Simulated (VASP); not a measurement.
# Gap, carriers and strain in BaS (Fm-3m), part 4 of 9

Aim: the gap of BaS, the masses at its band edges and their response to strain. The start is a cell from a database of measured crystal structures.

VASP 6.6.1, plane waves and PAW; the level of theory is named at each step.

So far, least gap on mesh and path (eV): step 3 (bands on a dense mesh, PBE) 2.11; step 5 (bands with spin-orbit coupling, PBE, spin-orbit coupling) 2.06.

**7. Dielectric tensor, Born charges and zone-centre modes**

This step: PBE; plane waves and PAW (Ba_sv, S) (VASP 6.6.1).

Perturbation theory gives the screening, the Born charges and the zone-centre modes; it wants a tight threshold.

INCAR

```
SYSTEM = BaS
PREC = Accurate
ENCUT = 400
EDIFF = 1E-08
NELM = 100
ISMEAR = 0
SIGMA = 0.02
LREAL = .FALSE.
ALGO = Normal
GGA = PE
NBANDS = 14
LORBIT = 11
LWAVE = .FALSE.
LCHARG = .FALSE.
KPAR = 4
IBRION = 8
LEPSILON = .TRUE.
```

POSCAR

```
BaS
1.0
    0.0000000000      3.1937500000      3.1937500000
    3.1937500000      0.0000000000      3.1937500000
    3.1937500000      3.1937500000      0.0000000000
Ba S
1 1
Direct
    0.0000000000      0.0000000000      0.0000000000
    0.5000000000      0.5000000000      0.5000000000
```

KPOINTS

```
Automatic mesh
0
Gamma
12 12 12
0 0 0
```

The projector-augmented-wave data sets are Ba_sv and S (PBE family, release 64).

Command:

```sh
> mpirun -np 4 vasp_std
```

Log:

```text
[... set-up lines as in an earlier step ...]
 entering main loop
       N       E                     dE             d eps       ncg     rms          rms(c)
DAV:   1     0.714756868482E+02    0.71476E+02   -0.58985E+03  2016   0.807E+02
DAV:   2    -0.652754708322E+01   -0.78003E+02   -0.71137E+02  2698   0.160E+02
DAV:   3    -0.105778831577E+02   -0.40503E+01   -0.40214E+01  2686   0.388E+01
DAV:   4    -0.106634050661E+02   -0.85522E-01   -0.85491E-01  2604   0.582E+00
DAV:   5    -0.106653721241E+02   -0.19671E-02   -0.19669E-02  2812   0.740E-01    0.481E+00
DAV:   6    -0.101662593185E+02    0.49911E+00   -0.80072E-01  2442   0.529E+00    0.333E+00
DAV:   7    -0.101691801460E+02   -0.29208E-02   -0.21466E-01  2718   0.255E+00    0.211E+00
DAV:   8    -0.101822649138E+02   -0.13085E-01   -0.25731E-02  2194   0.110E+00    0.212E-01
DAV:   9    -0.101829955608E+02   -0.73065E-03   -0.41633E-03  2604   0.460E-01    0.148E-01
DAV:  10    -0.101838404839E+02   -0.84492E-03   -0.95913E-04  2166   0.199E-01    0.426E-02
DAV:  11    -0.101839427057E+02   -0.10222E-03   -0.13318E-04  2430   0.689E-02    0.168E-02
DAV:  12    -0.101839466338E+02   -0.39281E-05   -0.76328E-06  2430   0.182E-02    0.543E-03
DAV:  13    -0.101839464895E+02    0.14433E-06   -0.42059E-07  2474   0.392E-03    0.181E-03
DAV:  14    -0.101839465363E+02   -0.46825E-07   -0.45110E-08  2514   0.143E-03    0.471E-04
DAV:  15    -0.101839465313E+02    0.49820E-08   -0.96068E-10  1524   0.215E-04
   1 F= -.10183947E+02 E0= -.10183947E+02  d E =-.186558E-20
 Linear response reoptimize wavefunctions to high precision
DAV:   1    -0.101839465279E+02    0.33806E-08   -0.23639E-10  1644   0.105E-04
DAV:   2    -0.101839465279E+02   -0.54570E-11   -0.37408E-11  1272   0.371E-05
 Linear response G [H, r] |phi>, progress :
  Direction:   1
       N       E                     dE             d eps       ncg     rms
RMM:   1    -0.609042002535E+02   -0.60904E+02    0.31716E+02  4594   0.846E+01
RMM:   2    -0.640197619675E+02   -0.31156E+01   -0.12053E+01  3782   0.151E+01
RMM:   3    -0.643389837640E+02   -0.31922E+00   -0.20439E+00  4290   0.438E+00
RMM:   4    -0.643661183364E+02   -0.27135E-01   -0.13581E-01  4499   0.104E+00
RMM:   5    -0.643683899189E+02   -0.22716E-02   -0.72360E-03  4583   0.269E-01
RMM:   6    -0.643686404948E+02   -0.25058E-03   -0.19695E-03  4626   0.743E-02
RMM:   7    -0.643686671915E+02   -0.26697E-04   -0.65892E-04  4686   0.245E-02
RMM:   8    -0.643686708507E+02   -0.36592E-05    0.31077E-04  4595   0.777E-03
RMM:   9    -0.643686714909E+02   -0.64024E-06   -0.14085E-04  4472   0.262E-03
RMM:  10    -0.643686711752E+02    0.31575E-06    0.80650E-05  4316   0.975E-04
RMM:  11    -0.643686712460E+02   -0.70823E-07    0.10555E-05  3969   0.439E-04
RMM:  12    -0.643686710372E+02    0.20878E-06    0.62822E-07  3251   0.259E-04
RMM:  13    -0.643686714169E+02   -0.37971E-06    0.14220E-05  2684   0.206E-04
RMM:  14    -0.643686709558E+02    0.46115E-06    0.70047E-06  2336   0.186E-04
RMM:  15    -0.643686713198E+02   -0.36402E-06    0.31468E-05  2167   0.182E-04
RMM:  16    -0.643686713632E+02   -0.43356E-07    0.90366E-06  2038   0.182E-04
RMM:  17    -0.643686713458E+02    0.17345E-07    0.27846E-05  1949   0.181E-04
 Linear response G [H, r] |phi>, progress :
  Direction:   2
       N       E                     dE             d eps       ncg     rms
RMM:   1    -0.496675704296E+02   -0.49668E+02    0.42721E+02  4540   0.871E+01
RMM:   2    -0.538943790451E+02   -0.42268E+01   -0.89369E+00  3780   0.149E+01
RMM:   3    -0.541381723867E+02   -0.24379E+00   -0.13642E+00  4310   0.414E+00
RMM:   4    -0.541570376581E+02   -0.18865E-01   -0.84243E-02  4533   0.987E-01
RMM:   5    -0.541590727800E+02   -0.20351E-02   -0.54535E-03  4611   0.260E-01
RMM:   6    -0.541592563521E+02   -0.18357E-03   -0.81554E-04  4662   0.745E-02
RMM:   7    -0.541592793679E+02   -0.23016E-04    0.19127E-03  4719   0.240E-02
RMM:   8    -0.541592848455E+02   -0.54776E-05    0.16984E-03  4672   0.794E-03
RMM:   9    -0.541592854377E+02   -0.59223E-06    0.36228E-05  4575   0.247E-03
RMM:  10    -0.541592852682E+02    0.16946E-06    0.16094E-04  4415   0.880E-04
RMM:  11    -0.541592852559E+02    0.12324E-07    0.13489E-05  4045   0.368E-04
RMM:  12    -0.541592853711E+02   -0.11516E-06    0.20712E-05  3274   0.213E-04
RMM:  13    -0.541592853586E+02    0.12499E-07    0.36154E-05  2627   0.170E-04
RMM:  14    -0.541592855169E+02   -0.15833E-06    0.13205E-05  2341   0.160E-04
RMM:  15    -0.541592853584E+02    0.15852E-06    0.25761E-05  2198   0.159E-04
RMM:  16    -0.541592853267E+02    0.31734E-07    0.14081E-05  2086   0.159E-04
 Linear response G [H, r] |phi>, progress :
  Direction:   3
       N       E                     dE             d eps       ncg     rms
RMM:   1    -0.562969593082E+02   -0.56297E+02    0.36373E+02  4430   0.836E+01
RMM:   2    -0.587267396500E+02   -0.24298E+01   -0.12921E+01  3731   0.149E+01
RMM:   3    -0.590055463587E+02   -0.27881E+00   -0.18799E+00  4157   0.411E+00
RMM:   4    -0.590313742737E+02   -0.25828E-01   -0.12087E-01  4358   0.999E-01
RMM:   5    -0.590338898554E+02   -0.25156E-02   -0.71258E-03  4413   0.265E-01
RMM:   6    -0.590341700048E+02   -0.28015E-03   -0.52690E-04  4458   0.763E-02
RMM:   7    -0.590341974117E+02   -0.27407E-04   -0.79634E-04  4387   0.254E-02
RMM:   8    -0.590342004436E+02   -0.30319E-05   -0.33198E-04  4209   0.859E-03
RMM:   9    -0.590342010216E+02   -0.57798E-06   -0.20559E-04  4099   0.292E-03
RMM:  10    -0.590342010211E+02    0.42995E-09   -0.49783E-05  3977   0.112E-03
RMM:  11    -0.590342010711E+02   -0.50006E-07   -0.12334E-05  3676   0.510E-04
RMM:  12    -0.590342009461E+02    0.12507E-06    0.48479E-05  3018   0.310E-04
RMM:  13    -0.590342009068E+02    0.39285E-07   -0.21258E-06  2557   0.250E-04
RMM:  14    -0.590342009050E+02    0.18215E-08   -0.60229E-06  2284   0.226E-04
RMM:  15    -0.590342008852E+02    0.19727E-07    0.93609E-07  2105   0.220E-04
RMM:  16    -0.590342009312E+02   -0.45987E-07    0.17358E-06  1988   0.219E-04
RMM:  17    -0.590342009394E+02   -0.82254E-08    0.29154E-06  1873   0.218E-04
 Linear response to external field (no local field effect), progress :
  Direction:   1
       N       E                     dE             d eps       ncg     rms          rms(c)
RMM:   1    -0.980445815308E+00   -0.98045E+00   -0.42798E+00  4576   0.394E+00
RMM:   2    -0.101077842849E+01   -0.30333E-01   -0.99983E-02  4261   0.922E-01
RMM:   3    -0.101335193760E+01   -0.25735E-02   -0.53061E-03  4471   0.226E-01
RMM:   4    -0.101353912331E+01   -0.18719E-03   -0.36531E-04  4708   0.587E-02
[...]
RMM:  11    -0.630268839682E+00    0.13436E-07   -0.81395E-07  2076   0.554E-05
RMM:  12    -0.630268839695E+00   -0.12796E-10   -0.60921E-09  1872   0.544E-05
 change of polarisation eV/A/(eV/A) component  3 :     0.079    -0.082     1.261
 dielectric tensor                  component  3 :     0.219    -0.228     4.501
 Linear response to external field, progress :
  Direction:   1
       N       E                     dE             d eps       ncg     rms          rms(c)
RMM:   1    -0.757503449451E+00   -0.75750E+00   -0.30918E+00 10219   0.360E+00
RMM:   2    -0.777516237132E+00   -0.20013E-01   -0.75800E-02  9471   0.826E-01    0.161E+00
RMM:   3    -0.717563535587E+00    0.59953E-01   -0.11373E-01  8403   0.144E+00    0.816E-01
RMM:   4    -0.745918761560E+00   -0.28355E-01   -0.64413E-02  8372   0.115E+00    0.284E-01
RMM:   5    -0.778157746875E+00   -0.32239E-01   -0.33845E-03  8283   0.388E-01    0.602E-02
RMM:   6    -0.781006674684E+00   -0.28489E-02   -0.49739E-04  9470   0.912E-02    0.284E-02
RMM:   7    -0.782182949989E+00   -0.11763E-02   -0.76769E-05  8980   0.377E-02    0.784E-03
RMM:   8    -0.782710197786E+00   -0.52725E-03   -0.44050E-05  9326   0.151E-02    0.187E-03
RMM:   9    -0.782722000546E+00   -0.11803E-04   -0.24177E-05 10115   0.412E-03    0.855E-04
RMM:  10    -0.782774068000E+00   -0.52067E-04   -0.19596E-05  9225   0.216E-03    0.178E-04
RMM:  11    -0.782759342767E+00    0.14725E-04   -0.43798E-06 10022   0.667E-04    0.623E-05
RMM:  12    -0.782759550324E+00   -0.20756E-06   -0.36218E-06  9711   0.216E-04    0.274E-05
RMM:  13    -0.782759608006E+00   -0.57683E-07   -0.67311E-07  7180   0.800E-05    0.167E-05
RMM:  14    -0.782759734718E+00   -0.12671E-06   -0.30944E-07  5309   0.531E-05    0.303E-06
 change of polarisation eV/A/(eV/A) component  1 :     1.398     0.142     0.059
 dielectric tensor                  component  1 :     4.882     0.395     0.164
 Linear response to external field, progress :
  Direction:   2
       N       E                     dE             d eps       ncg     rms          rms(c)
RMM:   1    -0.757764236639E+00   -0.75776E+00   -0.30944E+00 10240   0.360E+00
RMM:   2    -0.777522410620E+00   -0.19758E-01   -0.75818E-02  9511   0.828E-01    0.161E+00
RMM:   3    -0.717573199155E+00    0.59949E-01   -0.11376E-01  8421   0.144E+00    0.815E-01
RMM:   4    -0.745934300356E+00   -0.28361E-01   -0.64575E-02  8391   0.115E+00    0.284E-01
RMM:   5    -0.778182291260E+00   -0.32248E-01   -0.33828E-03  8293   0.388E-01    0.600E-02
RMM:   6    -0.781017094918E+00   -0.28348E-02   -0.49674E-04  9508   0.912E-02    0.281E-02
RMM:   7    -0.782184235958E+00   -0.11671E-02   -0.11199E-04  9021   0.378E-02    0.785E-03
RMM:   8    -0.782713305502E+00   -0.52907E-03   -0.30678E-05  9345   0.152E-02    0.193E-03
RMM:   9    -0.782721920651E+00   -0.86151E-05   -0.27502E-05 10164   0.413E-03    0.862E-04
RMM:  10    -0.782774031926E+00   -0.52111E-04   -0.15592E-05  9255   0.215E-03    0.147E-04
RMM:  11    -0.782759422689E+00    0.14609E-04   -0.52855E-06 10068   0.656E-04    0.620E-05
RMM:  12    -0.782759657505E+00   -0.23482E-06   -0.34163E-06  9740   0.211E-04    0.282E-05
RMM:  13    -0.782759734494E+00   -0.76989E-07   -0.67487E-07  7287   0.806E-05    0.166E-05
RMM:  14    -0.782759844086E+00   -0.10959E-06   -0.24385E-07  5228   0.522E-05    0.394E-06
 change of polarisation eV/A/(eV/A) component  2 :     0.118     1.398     0.020
 dielectric tensor                  component  2 :     0.329     4.882     0.055
 Linear response to external field, progress :
  Direction:   3
       N       E                     dE             d eps       ncg     rms          rms(c)
RMM:   1    -0.757764188699E+00   -0.75776E+00   -0.30944E+00 10239   0.360E+00
RMM:   2    -0.777522347564E+00   -0.19758E-01   -0.75814E-02  9510   0.828E-01    0.161E+00
RMM:   3    -0.717573366372E+00    0.59949E-01   -0.11375E-01  8421   0.144E+00    0.815E-01
RMM:   4    -0.745934325655E+00   -0.28361E-01   -0.64575E-02  8391   0.115E+00    0.284E-01
RMM:   5    -0.778182282006E+00   -0.32248E-01   -0.33826E-03  8293   0.388E-01    0.600E-02
RMM:   6    -0.781017380869E+00   -0.28351E-02   -0.49645E-04  9514   0.912E-02    0.281E-02
RMM:   7    -0.782184394302E+00   -0.11670E-02   -0.10246E-04  9019   0.378E-02    0.786E-03
RMM:   8    -0.782713455223E+00   -0.52906E-03   -0.46681E-05  9338   0.152E-02    0.193E-03
RMM:   9    -0.782721857564E+00   -0.84023E-05   -0.20784E-05 10154   0.412E-03    0.861E-04
RMM:  10    -0.782773960525E+00   -0.52103E-04   -0.16751E-05  9251   0.216E-03    0.146E-04
RMM:  11    -0.782759428899E+00    0.14532E-04   -0.42936E-06 10058   0.659E-04    0.620E-05
RMM:  12    -0.782759685175E+00   -0.25628E-06   -0.34941E-06  9710   0.212E-04    0.286E-05
RMM:  13    -0.782759748504E+00   -0.63328E-07   -0.60373E-07  7289   0.817E-05    0.168E-05
RMM:  14    -0.782759856081E+00   -0.10758E-06   -0.26004E-07  5275   0.529E-05    0.397E-06
 change of polarisation eV/A/(eV/A) component  3 :     0.030     0.103     1.398
 dielectric tensor                  component  3 :     0.084     0.286     4.882
 Linear response DOF=           2
 Linear response progress:
  Degree of freedom:   1/  2
       N       E                     dE             d eps       ncg     rms          rms(c)
RMM:   1    -0.193115452576E+00   -0.19312E+00    0.18889E-01  8155   0.269E+00
RMM:   2    -0.200316853695E+00   -0.72014E-02   -0.24838E-02  8381   0.642E-01    0.858E-02
RMM:   3    -0.201133616383E+00   -0.81676E-03   -0.15233E-03  9569   0.174E-01    0.610E-02
RMM:   4    -0.201608525887E+00   -0.47491E-03   -0.15683E-04  8822   0.753E-02    0.154E-02
RMM:   5    -0.201752749426E+00   -0.14422E-03   -0.10593E-05  9673   0.173E-02    0.740E-03
RMM:   6    -0.201875979682E+00   -0.12323E-03   -0.14493E-06  8831   0.887E-03    0.124E-03
RMM:   7    -0.201867987762E+00    0.79919E-05   -0.19299E-07  9926   0.179E-03    0.532E-04
RMM:   8    -0.201873755085E+00   -0.57673E-05    0.18202E-07  9442   0.851E-04    0.122E-04
RMM:   9    -0.201873790712E+00   -0.35627E-07    0.18979E-08  9985   0.275E-04    0.595E-05
RMM:  10    -0.201874019867E+00   -0.22916E-06    0.60189E-08 10140   0.942E-05    0.203E-05
RMM:  11    -0.201874116259E+00   -0.96392E-07    0.16119E-08 10345   0.336E-05    0.665E-06
RMM:  12    -0.201874145507E+00   -0.29248E-07    0.61692E-09 10207   0.138E-05    0.961E-07
RMM:  13    -0.201874160581E+00   -0.15074E-07    0.35565E-09  9453   0.641E-06    0.352E-07
RMM:  14    -0.201874161343E+00   -0.76135E-09    0.17254E-09  7349   0.401E-06    0.127E-07
 first order change of Fermi-energy  -0.73213E-04
 force on displaced ion       1 direction 1 :  -2.116   0.000   0.000
 Born effective charge ion    1 direction 1 :   2.617   0.000   0.000
 Linear response progress:
  Degree of freedom:   2/  2
       N       E                     dE             d eps       ncg     rms          rms(c)
RMM:   1    -0.112651412437E+00   -0.11265E+00    0.14296E-03 10270   0.167E+00
RMM:   2    -0.110676454565E+00    0.19750E-02   -0.32237E-03  7630   0.282E-01    0.850E-02
RMM:   3    -0.111252167535E+00   -0.57571E-03   -0.39834E-04  7467   0.821E-02    0.403E-02
RMM:   4    -0.111883018060E+00   -0.63085E-03   -0.20391E-04  7652   0.572E-02    0.180E-02
RMM:   5    -0.111937440010E+00   -0.54422E-04   -0.22823E-05  8359   0.251E-02    0.816E-03
RMM:   6    -0.111942093246E+00   -0.46532E-05   -0.24252E-06  9539   0.449E-03    0.677E-03
RMM:   7    -0.111951174168E+00   -0.90809E-05    0.31269E-06  8578   0.287E-03    0.352E-03
RMM:   8    -0.111954471474E+00   -0.32973E-05    0.10970E-05  8727   0.148E-03    0.142E-03
RMM:   9    -0.111957057376E+00   -0.25859E-05    0.40337E-06  9006   0.564E-04    0.493E-04
RMM:  10    -0.111957138059E+00   -0.80683E-07    0.70666E-06  9681   0.234E-04    0.194E-04
RMM:  11    -0.111957147488E+00   -0.94290E-08    0.99524E-08  9960   0.593E-05    0.110E-04
 first order change of Fermi-energy   0.80430E-04
 force on displaced ion       2 direction 1 :  -2.119   0.000   0.000
 Born effective charge ion    2 direction 1 :  -2.618   0.000   0.000
 Born effective charges drift removed
 Linear response finished
```

Elapsed: 2.4 min, on 4 MPI ranks of Intel Xeon 6975P-C (Granite Rapids), shared host; peak memory 1.7 GiB.

Parts of OUTCAR (step 7):

```text
   k-points           NKPTS =     72   k-points in BZ     NKDIM =     72   number of bands    NBANDS=     14

   NELECT =      16.0000    total number of electrons

  Total        0.5818567      0.5818567      0.5818567     -0.0000000      0.0000000      0.0000000
  in kB       14.3084911     14.3084911     14.3084911     -0.0000000      0.0000000      0.0000000
  external PRESSURE =      14.3084911 kB  Pullay stress =       0.0000000 kB

 POSITION                                       TOTAL-FORCE (eV/Angst)
 -----------------------------------------------------------------------------------
      0.00000      0.00000      0.00000        -0.000000     -0.000000     -0.000000
      3.19375      3.19375      3.19375         0.000000      0.000000      0.000000
 -----------------------------------------------------------------------------------
    total drift:                               -0.000000      0.000000      0.000000

 MACROSCOPIC STATIC DIELECTRIC TENSOR (including local field effects in DFT)
 ------------------------------------------------------
           4.881893     0.000000     0.000000
          -0.000000     4.881893     0.000000
          -0.000000    -0.000000     4.881893
 ------------------------------------------------------

 PIEZOELECTRIC TENSOR (including local field effects)  for field in x, y, z        (C/m^2)
          XX          YY          ZZ          XY          YZ          ZX
  --------------------------------------------------------------------------------
  x     0.00000     0.00000     0.00000     0.00000     0.00000     0.00000
  y     0.00000     0.00000     0.00000     0.00000     0.00000     0.00000
  z     0.00000     0.00000     0.00000     0.00000     0.00000     0.00000

 BORN EFFECTIVE CHARGES (including local field effects) (in |e|, cummulative output)
 ---------------------------------------------------------------------------------
 ion    1
    1     2.61756     0.00000    -0.00000
    2    -0.00000     2.61756    -0.00000
    3     0.00000    -0.00000     2.61756
 ion    2
    1    -2.61756    -0.00000     0.00000
    2     0.00000    -2.61756     0.00000
    3    -0.00000     0.00000    -2.61756

 Eigenvectors and eigenvalues of the dynamical matrix
 ----------------------------------------------------

   1 f  =    4.462489 THz    28.038643 2PiTHz  148.852597 cm-1    18.455362 meV
             X         Y         Z           dx          dy          dz
      0.000000  0.000000  0.000000     0.000000    0.434868    0.000000
      3.193750  3.193750  3.193750     0.000000   -0.900494    0.000000

   2 f  =    4.462489 THz    28.038643 2PiTHz  148.852597 cm-1    18.455362 meV
             X         Y         Z           dx          dy          dz
      0.000000  0.000000  0.000000    -0.434868    0.000000    0.000000
      3.193750  3.193750  3.193750     0.900494    0.000000    0.000000

   3 f  =    4.462489 THz    28.038643 2PiTHz  148.852597 cm-1    18.455362 meV
             X         Y         Z           dx          dy          dz
      0.000000  0.000000  0.000000     0.000000    0.000000   -0.434868
      3.193750  3.193750  3.193750     0.000000    0.000000    0.900494

   4 f/i=    0.001076 THz     0.006761 2PiTHz    0.035891 cm-1     0.004450 meV
             X         Y         Z           dx          dy          dz
      0.000000  0.000000  0.000000     0.900494    0.000000    0.000000
      3.193750  3.193750  3.193750     0.434868    0.000000    0.000000

   5 f/i=    0.001076 THz     0.006761 2PiTHz    0.035891 cm-1     0.004450 meV
             X         Y         Z           dx          dy          dz
      0.000000  0.000000  0.000000     0.000000   -0.900494    0.000000
      3.193750  3.193750  3.193750     0.000000   -0.434868    0.000000

   6 f/i=    0.001076 THz     0.006761 2PiTHz    0.035891 cm-1     0.004450 meV
             X         Y         Z           dx          dy          dz
      0.000000  0.000000  0.000000     0.000000    0.000000    0.900494
      3.193750  3.193750  3.193750     0.000000    0.000000    0.434868

 MACROSCOPIC STATIC DIELECTRIC TENSOR IONIC CONTRIBUTION
 ------------------------------------------------------
           8.987378    -0.000000     0.000000
          -0.000000     8.987378     0.000000
           0.000000     0.000000     8.987378
 ------------------------------------------------------

 ELASTIC MODULI CONTR FROM IONIC RELAXATION (kBar)
 Direction    XX          YY          ZZ          XY          YZ          ZX
 --------------------------------------------------------------------------------
 XX           0.0000      0.0000      0.0000      0.0000      0.0000      0.0000
 YY           0.0000      0.0000      0.0000      0.0000      0.0000      0.0000
 ZZ           0.0000      0.0000      0.0000      0.0000      0.0000      0.0000
 XY           0.0000      0.0000      0.0000      0.0000      0.0000      0.0000
 YZ           0.0000      0.0000      0.0000      0.0000      0.0000      0.0000
 ZX           0.0000      0.0000      0.0000      0.0000      0.0000      0.0000
 --------------------------------------------------------------------------------

 PIEZOELECTRIC TENSOR IONIC CONTR  for field in x, y, z        (C/m^2)
          XX          YY          ZZ          XY          YZ          ZX
  --------------------------------------------------------------------------------
  x     0.00000     0.00000     0.00000     0.00000     0.00000     0.00000
  y     0.00000     0.00000     0.00000     0.00000     0.00000     0.00000
  z     0.00000     0.00000     0.00000     0.00000     0.00000     0.00000

[... 7 parts as in an earlier step ...]

[... 3 further parts left out ...]
```

Energies printed during the response cycles are not total energies of the cell.

This step gave:

```yaml
bands: 14
irreducible_k_points: 72
pressure_of_the_cell: 1.431 GPa
largest_force_of_the_cell: 0 eV/Å
fermi_energy: 1.575 eV
least_direct_gap_on_the_k_mesh: 2.244 eV
```

Electronic dielectric tensor with local fields:

```
4.88 0.00 0.00
0.00 4.88 0.00
0.00 0.00 4.88
```

Ionic part of the static dielectric tensor:

```
8.99 0.00 0.00
0.00 8.99 0.00
0.00 0.00 8.99
```

(Continued in part 5 of 9.)

[Lines on the potential files, build, host, timing and source positions are cut from VASP's logs without a mark.]

[Logs are printed without paths, hosts, clocks, repeated set-up lines and the standing remarks that a program may print on its own settings, such as how far it seeks lower states.]

[Hosts, paths, dates, database ids (printed as entryN), source tags and the programs' standing remarks are cut or masked in the printed files.]

[In band tables of VASP the shares of atoms and orbitals are scaled to a sum of 1 inside the atoms' spheres.]

[Gaps and slopes under strain along one axis are those of the sampled path and mesh points; where strain splits equal valleys, another of them can be the edge.]
